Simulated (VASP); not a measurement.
# BiTeI: how cutoff and mesh change the relaxed cell, part 2 of 2

Aim: test the relaxed volume of BiTeI against cutoff and mesh. The starting structure is a computed structure from the Materials Project. The first relaxation on each setting starts from this cell expanded by 3 % in volume.

VASP 6.6.1.

Results so far: reference 37.15 Å³ an atom; a cutoff of 240 eV 36.65 Å³ an atom; a 3×3×2 mesh 38.99 Å³ an atom.

## 5. Relaxation with a cutoff of 600 eV

Level of this step: PBEsol; plane waves and PAW (Bi_d, I, Te) (VASP).

Against step 2 the input has ENCUT = 600. This run starts from the cell of an earlier relaxation, which isn't shown and hadn't converged.

The input, INCAR:

```
SYSTEM = BiTeI
PREC = Accurate
ENCUT = 600
EDIFF = 1E-06
NELM = 100
ISMEAR = 0
SIGMA = 0.03
LREAL = .FALSE.
ALGO = Normal
GGA = PS
NBANDS = 20
LORBIT = 11
LWAVE = .FALSE.
LCHARG = .FALSE.
KPAR = 2
IBRION = 2
NSW = 50
ISIF = 3
EDIFFG = -0.004
```

The input, POSCAR:

```
BiTeI
1.0
    4.3394722274      0.0000000000      0.0000000000
   -2.1697361137      3.7580931880      0.0000000000
    0.0000000000      0.0000000000      6.8443628163
Bi I Te
1 1 1
Direct
    0.0000000000      0.0000000000      0.9213092538
    0.3333333333      0.6666666667      0.2258055234
    0.6666666667      0.3333333333      0.6721852129
```

The input, KPOINTS:

```
Automatic mesh
0
Gamma
6 6 4
0 0 0
```

The projector-augmented-wave data sets are Bi_d, I and Te (PBE family, release 64).

On the command line:

```console
$ mpirun -np 2 vasp_std
```

What it wrote:

```text
[... set-up lines as in an earlier step ...]
 entering main loop
       N       E                     dE             d eps       ncg     rms          rms(c)
DAV:   1     0.225230162205E+03    0.22523E+03   -0.12642E+04   960   0.147E+03
DAV:   2     0.110340990337E+02   -0.21420E+03   -0.20684E+03  1044   0.327E+02
DAV:   3    -0.100909640073E+02   -0.21125E+02   -0.20844E+02  1200   0.108E+02
DAV:   4    -0.107745436286E+02   -0.68358E+00   -0.68255E+00  1176   0.208E+01
[...]
DAV:  10    -0.106110391982E+02   -0.31961E-04   -0.15684E-04  1112   0.720E-02    0.244E-02
DAV:  11    -0.106110460851E+02   -0.68868E-05   -0.15915E-05  1496   0.235E-02    0.130E-02
DAV:  12    -0.106110463209E+02   -0.23579E-06   -0.90311E-07   704   0.583E-03
   1 F= -.10611046E+02 E0= -.10611046E+02  d E =-.106110E+02
[...]
N       E                     dE             d eps       ncg     rms          rms(c)
DAV:   1    -0.106110762025E+02   -0.30117E-04   -0.86377E-04  1284   0.342E-01    0.285E-02
DAV:   2    -0.106110543424E+02    0.21860E-04   -0.49437E-05  1292   0.851E-02    0.128E-02
DAV:   3    -0.106110495082E+02    0.48341E-05   -0.18265E-05  1188   0.469E-02    0.294E-03
DAV:   4    -0.106110497119E+02   -0.20363E-06   -0.50529E-07   616   0.620E-03
   2 F= -.10611050E+02 E0= -.10611050E+02  d E =-.339100E-05
 trial-energy change:   -0.000003  1 .order   -0.000004   -0.000006   -0.000003
 step:   2.1670(harm=  2.1670)  dis= 0.00064  next Energy=   -10.611052 (dE=-0.611E-05)
 reached required accuracy - stopping structural energy minimisation
```

It took 34 s on 2 MPI ranks of AMD EPYC 7R43, shared host; peak memory 0.55 GiB.

Parts of OUTCAR (step 5):

```text
  Total       -0.0080098     -0.0080098     -0.0047428      0.0000000     -0.0000000      0.0000000
  in kB       -0.1150140     -0.1150140     -0.0681028      0.0000000     -0.0000000      0.0000000
  external PRESSURE =      -0.0993769 kB  Pullay stress =       0.0000000 kB

 POSITION                                       TOTAL-FORCE (eV/Angst)
 -----------------------------------------------------------------------------------
      4.33892     -0.00000      6.30504        -0.000000     -0.000000      0.002079
     -0.00000      2.50508      1.54511         0.000000      0.000000     -0.002481
      2.16946      1.25254      4.60050         0.000000     -0.000000      0.000402
 -----------------------------------------------------------------------------------
    total drift:                                0.000000     -0.000000      0.001124

  FREE ENERGIE OF THE ION-ELECTRON SYSTEM (eV)
  ---------------------------------------------------
  free  energy   TOTEN  =       -10.6110497119 eV

  energy  without entropy=      -10.6110497119  energy(sigma->0) =      -10.61104971

[... 2 parts as in an earlier step ...]

[... 2 further parts left out ...]
[key lines of the parts left out:]
E-fermi :   4.5900
```

With a cutoff of 600 eV the cell ends at 37.193 Å³ an atom, +0.11 % from the reference.

## 6. Relaxation with an 8×8×4 mesh

Against step 2 the input has an 8×8×4 mesh. This run starts from the cell of an earlier relaxation, which isn't shown; the restart sets up the plane waves anew.

INCAR: that of step 5 with these lines changed.

```diff
@@ -2,3 +2,3 @@
 PREC = Accurate
-ENCUT = 600
+ENCUT = 450
 EDIFF = 1E-06
```

The input, POSCAR:

```
BiTeI
1.0
    4.3374340428      0.0000000000      0.0000000000
   -2.1687170214      3.7563280683      0.0000000000
    0.0000000000      0.0000000000      6.8635013476
Bi I Te
1 1 1
Direct
    0.0000000000      0.0000000000      0.9215927842
    0.3333333333      0.6666666667      0.2247918845
    0.6666666667      0.3333333333      0.6729153213
```

The input, KPOINTS:

```
Automatic mesh
0
Gamma
8 8 4
0 0 0
```

On the command line:

```console
$ mpirun -np 2 vasp_std
```

What it wrote:

```text
[... set-up lines as in an earlier step ...]
 entering main loop
       N       E                     dE             d eps       ncg     rms          rms(c)
DAV:   1     0.204069128432E+03    0.20407E+03   -0.10863E+04  1400   0.120E+03
DAV:   2     0.737275100474E+01   -0.19670E+03   -0.19022E+03  1560   0.295E+02
DAV:   3    -0.102464443553E+02   -0.17619E+02   -0.17431E+02  1752   0.980E+01
DAV:   4    -0.107862989429E+02   -0.53985E+00   -0.53950E+00  1832   0.194E+01
[...]
DAV:  10    -0.106115328286E+02   -0.32034E-04   -0.15748E-04  1612   0.724E-02    0.246E-02
DAV:  11    -0.106115395820E+02   -0.67533E-05   -0.15617E-05  2172   0.233E-02    0.130E-02
DAV:  12    -0.106115397950E+02   -0.21303E-06   -0.98908E-07  1048   0.597E-03
   1 F= -.10611540E+02 E0= -.10611540E+02  d E =-.106115E+02
[... from here on, the cycles between the ionic steps are left out ...]
   2 F= -.10611541E+02 E0= -.10611541E+02  d E =-.118099E-05
   3 F= -.10611503E+02 E0= -.10611503E+02  d E =0.362988E-04
   4 F= -.10611537E+02 E0= -.10611537E+02  d E =0.291341E-05
   5 F= -.10611540E+02 E0= -.10611540E+02  d E =-.755681E-07
   6 F= -.10611540E+02 E0= -.10611540E+02  d E =-.497304E-06
   7 F= -.10611542E+02 E0= -.10611542E+02  d E =-.210690E-05
 trial-energy change:   -0.000002  1 .order   -0.000005   -0.000007   -0.000003
 step:   1.0139(harm=  1.0139)  dis= 0.00029  next Energy=   -10.611547 (dE=-0.649E-05)
 reached required accuracy - stopping structural energy minimisation
```

Run time: 63 s. Hardware: 2 MPI ranks; peak memory 0.44 GiB; 2.1 min of CPU time.

Parts of OUTCAR (step 6):

```text
  Total       -0.0076749     -0.0076749     -0.0021998      0.0000000      0.0000000      0.0000000
  in kB       -0.1099417     -0.1099417     -0.0315119      0.0000000      0.0000000      0.0000000
  external PRESSURE =      -0.0837985 kB  Pullay stress =       0.0000000 kB

 POSITION                                       TOTAL-FORCE (eV/Angst)
 -----------------------------------------------------------------------------------
     -0.00000      0.00000      6.32640        -0.000000      0.000000      0.000909
     -0.00000      2.50425      1.54280         0.000000     -0.000000     -0.002793
      2.16874      1.25213      4.61954        -0.000000      0.000000      0.001884
 -----------------------------------------------------------------------------------
    total drift:                               -0.000000     -0.000000      0.000140

  FREE ENERGIE OF THE ION-ELECTRON SYSTEM (eV)
  ---------------------------------------------------
  free  energy   TOTEN  =       -10.6115423992 eV

  energy  without entropy=      -10.6115423992  energy(sigma->0) =      -10.61154240

[... 1 part as in an earlier step ...]

[... 3 further parts left out ...]
[key lines of the parts left out:]
E-fermi :   4.5520
```

With an 8×8×4 mesh the cell ends at 37.282 Å³ an atom, +0.35 % from the reference, a by +0.0 % and c by +0.4 %.

## 7. Comparison

```tsv
run	volume (Å³/atom)	change (%)	pressure left (GPa)	core minutes
reference	37.153	-	-0.01	22.5
a cutoff of 240 eV	36.652	-1.35	0.0	5.73
a 3×3×2 mesh	38.985	4.93	0.0	3.91
a cutoff of 600 eV	37.193	0.11	-0.01	20.8
an 8×8×4 mesh	37.282	0.35	-0.01	12.1
```

Core minutes are wall time times ranks, summed over the relaxations behind a row (those for a bulk modulus apart), on shared hosts.

## 8. What came out

| Quantity | Value |
| --- | --- |
| volume of the reference | 37.15 Å³/atom |
| volume against the reference, a cutoff of 240 eV | -1.35 % |
| volume against the reference, a 3×3×2 mesh | +4.93 % |
| volume against the reference, a cutoff of 600 eV | +0.11 % |
| volume against the reference, an 8×8×4 mesh | +0.35 % |

In words: The volume moves most with a 3×3×2 mesh: +4.93 %, a by +0.8 % and c by +3.3 % against the reference (450 eV, 6×6×4 mesh). On finer settings it changes by +0.11 % with a cutoff of 600 eV and +0.35 % with an 8×8×4 mesh, not denser along every axis. The bonds form layers, and no dispersion term is on, so the spacing between them is unreliable throughout. A cell that shrinks at the lower cutoff is the usual mark of Pulay stress, the error that a plane-wave basis makes when it is kept while the volume changes. Further runs on this material are not shown.

[Lines on the potential files, build, host, timing and source positions are cut from VASP's logs without a mark.]

[Logs are printed without paths, hosts, clocks, repeated set-up lines and the standing remarks that a program may print on its own settings, such as how far it seeks lower states.]

[Hosts, paths, dates, database ids (printed as entryN), source tags and the programs' standing remarks are cut or masked in the printed files.]
